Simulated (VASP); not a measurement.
# Cu3Sn (Fm-3m) in VASP: single point with PBEsol

Aim: the single point of Cu3Sn with PBEsol.

Program: VASP 6.6.1. These are calculated values, not measurements. Logs are shortened: lines on timing, memory, paths and dates and some standing lists are left out, and cuts for length are marked.

### 1 The cell of the first run

The structure is cubic, space group Fm-3m (No. 225). The conventional cell has a = 6.051 Å, b = 6.051 Å, c = 6.051 Å, α = 90.00°, β = 90.00°, γ = 90.00°. Within 3.5 Å of Cu (site symmetry m-3m) lie 8 Cu at 2.62 Å and 6 Sn at 3.03 Å. Within 3.5 Å of Cu (site symmetry -43m) lie 10 Cu at 2.62 to 3.03 Å and 4 Sn at 2.62 Å. Within 3.5 Å of Sn (site symmetry m-3m) lie 14 Cu at 2.62 to 3.03 Å.

### 2 Single point, PBEsol

INCAR reads:

```
PREC     = Accurate       # precision mode
ENCUT    = 600            # plane-wave cutoff, eV
EDIFF    = 1E-6           # SCF threshold, eV
ISMEAR   = 0              # smearing method
SIGMA    = 0.1            # smearing width, eV
LREAL    = False          # projectors in reciprocal space
LASPH    = True           # aspherical terms in the spheres
NELM     = 120            # most SCF steps
ALGO     = Normal         # electronic algorithm
ISIF     = 2              # what is computed and relaxed
LWAVE    = False          # write WAVECAR
LCHARG   = False          # write CHGCAR
GGA      = PS             # functional
NBANDS   = 32             # bands
GGA_COMPAT= False
```

KPOINTS reads:

```
Automatic mesh
0
Gamma
  4 4 4
```

POSCAR reads:

```
Cu3Sn
1.0
    0.0000000000      3.0255762903      3.0255762903
    3.0255762903      0.0000000000      3.0255762903
    3.0255762903      3.0255762903      0.0000000000
Cu Sn
3 1
Direct
    0.5000000000      0.5000000000      0.5000000000
    0.7500000000      0.7500000000      0.7500000000
    0.2500000000      0.2500000000      0.2500000000
    0.0000000000      0.0000000000      0.0000000000
```

Potentials or basis: VASP PAW PBE potentials, release 64 (Cu, Sn_d).

The run is started by

```
cat potpaw_PBE.64/Cu/POTCAR potpaw_PBE.64/Sn_d/POTCAR > POTCAR
mpirun -np 1 vasp_std > vasp.out
```

OUTCAR:

```text
PREC = Accurate
   ENCUT = 600
   EDIFF = 1E-6
   ISMEAR = 0
   LREAL = False
   LASPH = True
   NELM = 120
   ISIF = 2
   GGA = PS

 ion  position               nearest neighbor table
   1  0.500  0.500  0.500-   3 2.62   3 2.62   3 2.62   2 2.62   3 2.62   2 2.62   2 2.62   2 2.62
                             4 3.03   4 3.03   4 3.03   4 3.03   4 3.03   4 3.03
   2  0.750  0.750  0.750-   1 2.62   1 2.62   1 2.62   1 2.62   4 2.62   4 2.62   4 2.62   4 2.62

   3  0.250  0.250  0.250-   4 2.62   4 2.62   4 2.62   1 2.62   4 2.62   1 2.62   1 2.62   1 2.62

   4  0.000  0.000  0.000-   2 2.62   2 2.62   2 2.62   2 2.62   3 2.62   3 2.62   3 2.62   3 2.62
                             1 3.03   1 3.03   1 3.03   1 3.03   1 3.03   1 3.03

  LATTYP: Found a face centered cubic cell.
 ALAT       =     6.0511525806

  Lattice vectors:

 A1 = (   0.0000000000,   3.0255762903,   3.0255762903)
 A2 = (   3.0255762903,   0.0000000000,   3.0255762903)
 A3 = (   3.0255762903,   3.0255762903,   0.0000000000)

Analysis of symmetry for initial positions (statically):
=====================================================================
 Subroutine PRICEL returns:
 Original cell was already a primitive cell.

 Routine SETGRP: Setting up the symmetry group for a
 face centered cubic supercell.

 Subroutine GETGRP returns: Found 48 space group operations
 (whereof 48 operations were pure point group operations)
 out of a pool of 48 trial point group operations.

The static configuration has the point symmetry O_h .

Analysis of symmetry for dynamics (positions and initial velocities):
=====================================================================
 Subroutine PRICEL returns:
 Original cell was already a primitive cell.

 Routine SETGRP: Setting up the symmetry group for a
 face centered cubic supercell.

 Subroutine GETGRP returns: Found 48 space group operations
 (whereof 48 operations were pure point group operations)
 out of a pool of 48 trial point group operations.

The dynamic configuration has the point symmetry O_h .

 Subroutine INISYM returns: Found 48 space group operations
 (whereof 48 operations are pure point group operations),
 and found     1 'primitive' translations

----------------------------------------------------------------------------------------

                                     Primitive cell

  volume of cell :      55.3929

  direct lattice vectors                    reciprocal lattice vectors
     0.000000000  3.025576290  3.025576290    -0.165257773  0.165257773  0.165257773
     3.025576290  0.000000000  3.025576290     0.165257773 -0.165257773  0.165257773
     3.025576290  3.025576290  0.000000000     0.165257773  0.165257773 -0.165257773

  length of vectors
     4.278811024  4.278811024  4.278811024     0.286234859  0.286234859  0.286234859

  position of ions in fractional coordinates (direct lattice)
     0.500000000  0.500000000  0.500000000
     0.750000000  0.750000000  0.750000000
     0.250000000  0.250000000  0.250000000
     0.000000000  0.000000000  0.000000000

  ion indices of the primitive-cell ions
   primitive index   ion index
                 1           1
                 2           2
                 3           3
                 4           4

----------------------------------------------------------------------------------------

 KPOINTS: Automatic mesh

Automatic generation of k-mesh.
 Grid dimensions read from file:
 generate k-points for:    4    4    4

 Generating k-lattice:

  Cartesian coordinates                     Fractional coordinates (reciprocal lattice)
    -0.041314443  0.041314443  0.041314443     0.250000000  0.000000000  0.000000000
     0.041314443 -0.041314443  0.041314443     0.000000000  0.250000000  0.000000000
     0.041314443  0.041314443 -0.041314443     0.000000000  0.000000000  0.250000000

  Length of vectors
     0.071558715  0.071558715  0.071558715

  Shift w.r.t. Gamma in fractional coordinates (k-lattice)
     0.000000000  0.000000000  0.000000000

 Subroutine IBZKPT returns following result:
 ===========================================

 Found      8 irreducible k-points:

 Following reciprocal coordinates:
            Coordinates               Weight
  0.000000  0.000000  0.000000      1.000000
  0.250000  0.000000  0.000000      8.000000
  0.500000  0.000000  0.000000      4.000000
  0.250000  0.250000  0.000000      6.000000
  0.500000  0.250000  0.000000     24.000000
 -0.250000  0.250000  0.000000     12.000000
  0.500000  0.500000  0.000000      3.000000
 -0.250000  0.500000  0.250000      6.000000
   k-points           NKPTS =      8   k-points in BZ     NKDIM =      8   number of bands    NBANDS=     32
   number of dos      NEDOS =    301   number of ions     NIONS =      4
   total plane-waves  NPLWV =  46656
   dimension x,y,z NGX =    36 NGY =   36 NGZ =   36
   dimension x,y,z NGXF=    72 NGYF=   72 NGZF=   72
   ions per type =               3   1
   NGX,Y,Z   is equivalent  to a cutoff of  13.99, 13.99, 13.99 a.u.
   NGXF,Y,Z  is equivalent  to a cutoff of  27.97, 27.97, 27.97 a.u.
 SYSTEM =  unknown system
   PREC   = accura    normal or accurate (medium, high low for compatibility)
   ISTART =      0    job   : 0-new  1-cont  2-samecut
   ICHARG =      2    charge: 1-file 2-atom 10-const
   ISPIN  =      1    spin polarized calculation?
   LNONCOLLINEAR =      F non collinear calculations
   LSORBIT =      F    spin-orbit coupling
   LASPH  =      T    aspherical Exc in radial PAW
   ENCUT  =  600.0 eV  44.10 Ry    6.64 a.u.   8.55  8.55  8.55*2*pi/ulx,y,z
   NELM   =    120;   NELMIN=  2; NELMDL= -5     # of ELM steps
   EDIFF  = 0.1E-05   stopping-criterion for ELM
   LREAL  =      F    real-space projection
   EDIFFG = 0.1E-04   stopping-criterion for IOM
   NSW    =      0    number of steps for IOM
   IBRION =     -1    ionic relax: 0-MD 1-quasi-New 2-CG
   NFREE  =      0    steps in history (QN), initial steepest desc. (CG)
   ISIF   =      2    stress and relaxation
   ISYM   =      2    0-nonsym 1-usesym 2-fastsym
   POTIM  = 0.5000    time-step for ionic-motion
   TEBEG  =    0.0;   TEEND  =   0.0 temperature during run
   PSTRESS=    0.0 pullay stress
   NELECT =      47.0000    total number of electrons
   NUPDOWN=      -1.0000    fix difference up-down
   EMIN   =  10.00;   EMAX   =-10.00  energy-range for DOS
   EFERMI =   0.00;   METHOD = LEGACY
   ISMEAR =     0;   SIGMA  =   0.10  broadening in eV -4-tet -1-fermi 0-gaus
   EFERMI_NEDOS =   21; number of points for ismear=-14 and -15
   IALGO  =     38    algorithm
   IMIX   =      4    mixing-type and parameters
     AMIX     =   0.40;   BMIX     =  1.00
     AMIX_MAG =   1.60;   BMIX_MAG =  1.00
  volume/ion in A,a.u.               =      13.85        93.45
  Fermi-wavevector in a.u.,A,eV,Ry     =   1.549849  2.928790 32.681622  2.402031
  Thomas-Fermi vector in A             =   2.654597
   LORBIT       =      0    0 simple, 1 ext, 2 COOP (PROOUT), +10 PAW based schemes
   GGA     = PS    functional components
   LHFCALC =     F    Hartree Fock is set to
   AEXX    =    0.0000 exact exchange contribution
   IVDW    =     0    specifies the selected vdW correction
   LEPSILON=     F    determine dielectric tensor
   LRPA    =     F    only Hartree local field effects (RPA)
 non-spin polarized calculation
 Gauss-broadening in eV      SIGMA  =   0.10
  energy-cutoff  :      600.00
  volume of cell :       55.39
 maximum number of plane-waves:      1868
 NGX is ok and might be reduce to    36
   NGX = 17   NGY = 17   NGZ = 17

 number of electron      47.0000014 magnetization

 Free energy of the ion-electron system (eV)
  ---------------------------------------------------
  ext. energy  EPLUGINS =         0.00000000
  ---------------------------------------------------
  free energy    TOTEN  =       -17.00047878 eV

  energy without entropy =      -16.99012558  energy(sigma->0) =      -16.99530218

 E-fermi :   9.8237     XC(G=0): -12.6017

 val. band max:        9.8088489574   @ k =  -0.2500   0.2500   0.0000
 cond. band min:      10.0706253118   @ k =   0.5000   0.5000   0.0000
 fundamental gap:      0.2617763544
 Fermi energy:         9.8237176243

 k-point     1 :       0.0000    0.0000    0.0000
  band No.  band energies     occupation
      1     -12.1111      2.00000
      2     -12.1111      2.00000
      3     -12.1111      2.00000
      4     -12.0545      2.00000
      5     -12.0545      2.00000
      6      -2.2027      2.00000
[... 24 lines left out ...]
     31      14.7177      0.00000
     32      14.7177      0.00000

 k-point     2 :       0.2500    0.0000    0.0000
  band No.  band energies     occupation
      1     -12.1111      2.00000
      2     -12.1058      2.00000
      3     -12.1058      2.00000
      4     -12.0525      2.00000
      5     -12.0525      2.00000
      6      -1.4466      2.00000
[... 24 lines left out ...]
     31      15.7723      0.00000
     32      19.3020      0.00000

 k-point     3 :       0.5000    0.0000    0.0000
  band No.  band energies     occupation
      1     -12.1114      2.00000
      2     -12.1015      2.00000
      3     -12.1015      2.00000
      4     -12.0496      2.00000
      5     -12.0496      2.00000
      6       0.0549      2.00000
[... 24 lines left out ...]
     31      19.6316      0.00000
     32      19.9307      0.00000

 k-point     4 :       0.2500    0.2500    0.0000
  band No.  band energies     occupation
      1     -12.1183      2.00000
      2     -12.0999      2.00000
      3     -12.0999      2.00000
      4     -12.0587      2.00000
      5     -12.0475      2.00000
      6      -1.1999      2.00000
[... 24 lines left out ...]
     31      18.0852      0.00000
     32      18.0852      0.00000

 k-point     5 :       0.5000    0.2500    0.0000
  band No.  band energies     occupation
      1     -12.1153      2.00000
      2     -12.0980      2.00000
      3     -12.0948      2.00000
      4     -12.0580      2.00000
      5     -12.0455      2.00000
      6       0.2230      2.00000
[... 24 lines left out ...]
     31      19.5683      0.00000
     32      21.0672      0.00000

 k-point     6 :      -0.2500    0.2500    0.0000
  band No.  band energies     occupation
      1     -12.1074      2.00000
      2     -12.1048      2.00000
      3     -12.0998      2.00000
      4     -12.0516      2.00000
      5     -12.0514      2.00000
      6      -0.3152      2.00000
[... 24 lines left out ...]
     31      18.8865      0.00000
     32      20.4979      0.00000

 k-point     7 :       0.5000    0.5000    0.0000
  band No.  band energies     occupation
      1     -12.1257      2.00000
      2     -12.0888      2.00000
      3     -12.0888      2.00000
      4     -12.0656      2.00000
      5     -12.0406      2.00000
      6       0.7419      2.00000
[... 24 lines left out ...]
     31      20.7695      0.00000
     32      21.5306      0.00000

 k-point     8 :      -0.2500    0.5000    0.2500
  band No.  band energies     occupation
      1     -12.1074      2.00000
      2     -12.1074      2.00000
      3     -12.0888      2.00000
      4     -12.0593      2.00000
      5     -12.0455      2.00000
      6       0.8638      2.00000
[... 24 lines left out ...]
     31      20.8215      0.00000
     32      21.4358      0.00000

------------------------ aborting loop because EDIFF is reached ----------------------------------------

  FORCE on cell =-STRESS in cart. coord.  units (eV):
  Direction    XX          YY          ZZ          XY          YZ          ZX
  --------------------------------------------------------------------------------------
  -------------------------------------------------------------------------------------
  Total       -0.0487273     -0.0487273     -0.0487273     -0.0000000     -0.0000000      0.0000000
  in kB       -1.4093811     -1.4093811     -1.4093811     -0.0000000     -0.0000000      0.0000000
  external PRESSURE =      -1.4093811 kB  Pullay stress =       0.0000000 kB

 VOLUME and BASIS-vectors are now :
 -----------------------------------------------------------------------------
  energy-cutoff  :      600.00
  volume of cell :       55.39
      direct lattice vectors                 reciprocal lattice vectors
     0.000000000  3.025576290  3.025576290    -0.165257773  0.165257773  0.165257773
     3.025576290  0.000000000  3.025576290     0.165257773 -0.165257773  0.165257773
     3.025576290  3.025576290  0.000000000     0.165257773  0.165257773 -0.165257773

 POSITION                                       TOTAL-FORCE (eV/Angst)
 -----------------------------------------------------------------------------------
      3.02558      3.02558      3.02558        -0.000000     -0.000000     -0.000000
      4.53836      4.53836      4.53836        -0.000000     -0.000000     -0.000000
      1.51279      1.51279      1.51279         0.000000      0.000000      0.000000
      0.00000      0.00000      0.00000        -0.000000     -0.000000     -0.000000
 -----------------------------------------------------------------------------------
    total drift:                                0.000000      0.000000      0.000000

  FREE ENERGIE OF THE ION-ELECTRON SYSTEM (eV)
  ---------------------------------------------------
  free  energy   TOTEN  =       -17.0004787827 eV

  energy  without entropy=      -16.9901255763  energy(sigma->0) =      -16.99530218
```

Wall time 34 s (1 thread of AMD EPYC 9R45 (Zen 5), shared host); peak memory 0.17 GiB.

Results:

* Free energy: -17.0005 eV
* Pressure: -0.1 GPa
* Band gap on the k mesh: zero (an odd number of electrons rules out a gap without spin polarisation)

Levels at points of the mesh, in eV from the Fermi level:
| k point | band 20 | band 21 | band 22 | band 23 | band 24 | band 25 | band 26 | band 27 | band 28 | band 29 |
| --- | --- | --- | --- | --- | --- | --- | --- | --- | --- | --- |
| (0.00, 0.00, 0.00) | -2.97 | -2.97 | 1.45 | 2.05 | 2.05 | 2.05 | 3.15 | 3.15 | 3.15 | 3.97 |
| (0.50, 0.00, 0.00) | -2.98 | -2.98 | -2.80 | 1.05 | 1.05 | 1.24 | 2.00 | 2.00 | 3.42 | 9.50 |
| (0.50, 0.50, 0.00) | -3.18 | -2.92 | -2.91 | -2.86 | -2.86 | 0.25 | 1.02 | 9.47 | 9.47 | 10.36 |

Caveat: the k points lie up to 0.45 Å⁻¹ apart, too coarse for converged energies and pressures of a metal; the PAW data sets were made with another functional, which shifts forces and pressure a little; spin-orbit coupling is left out, which moves the levels of the heavy elements.
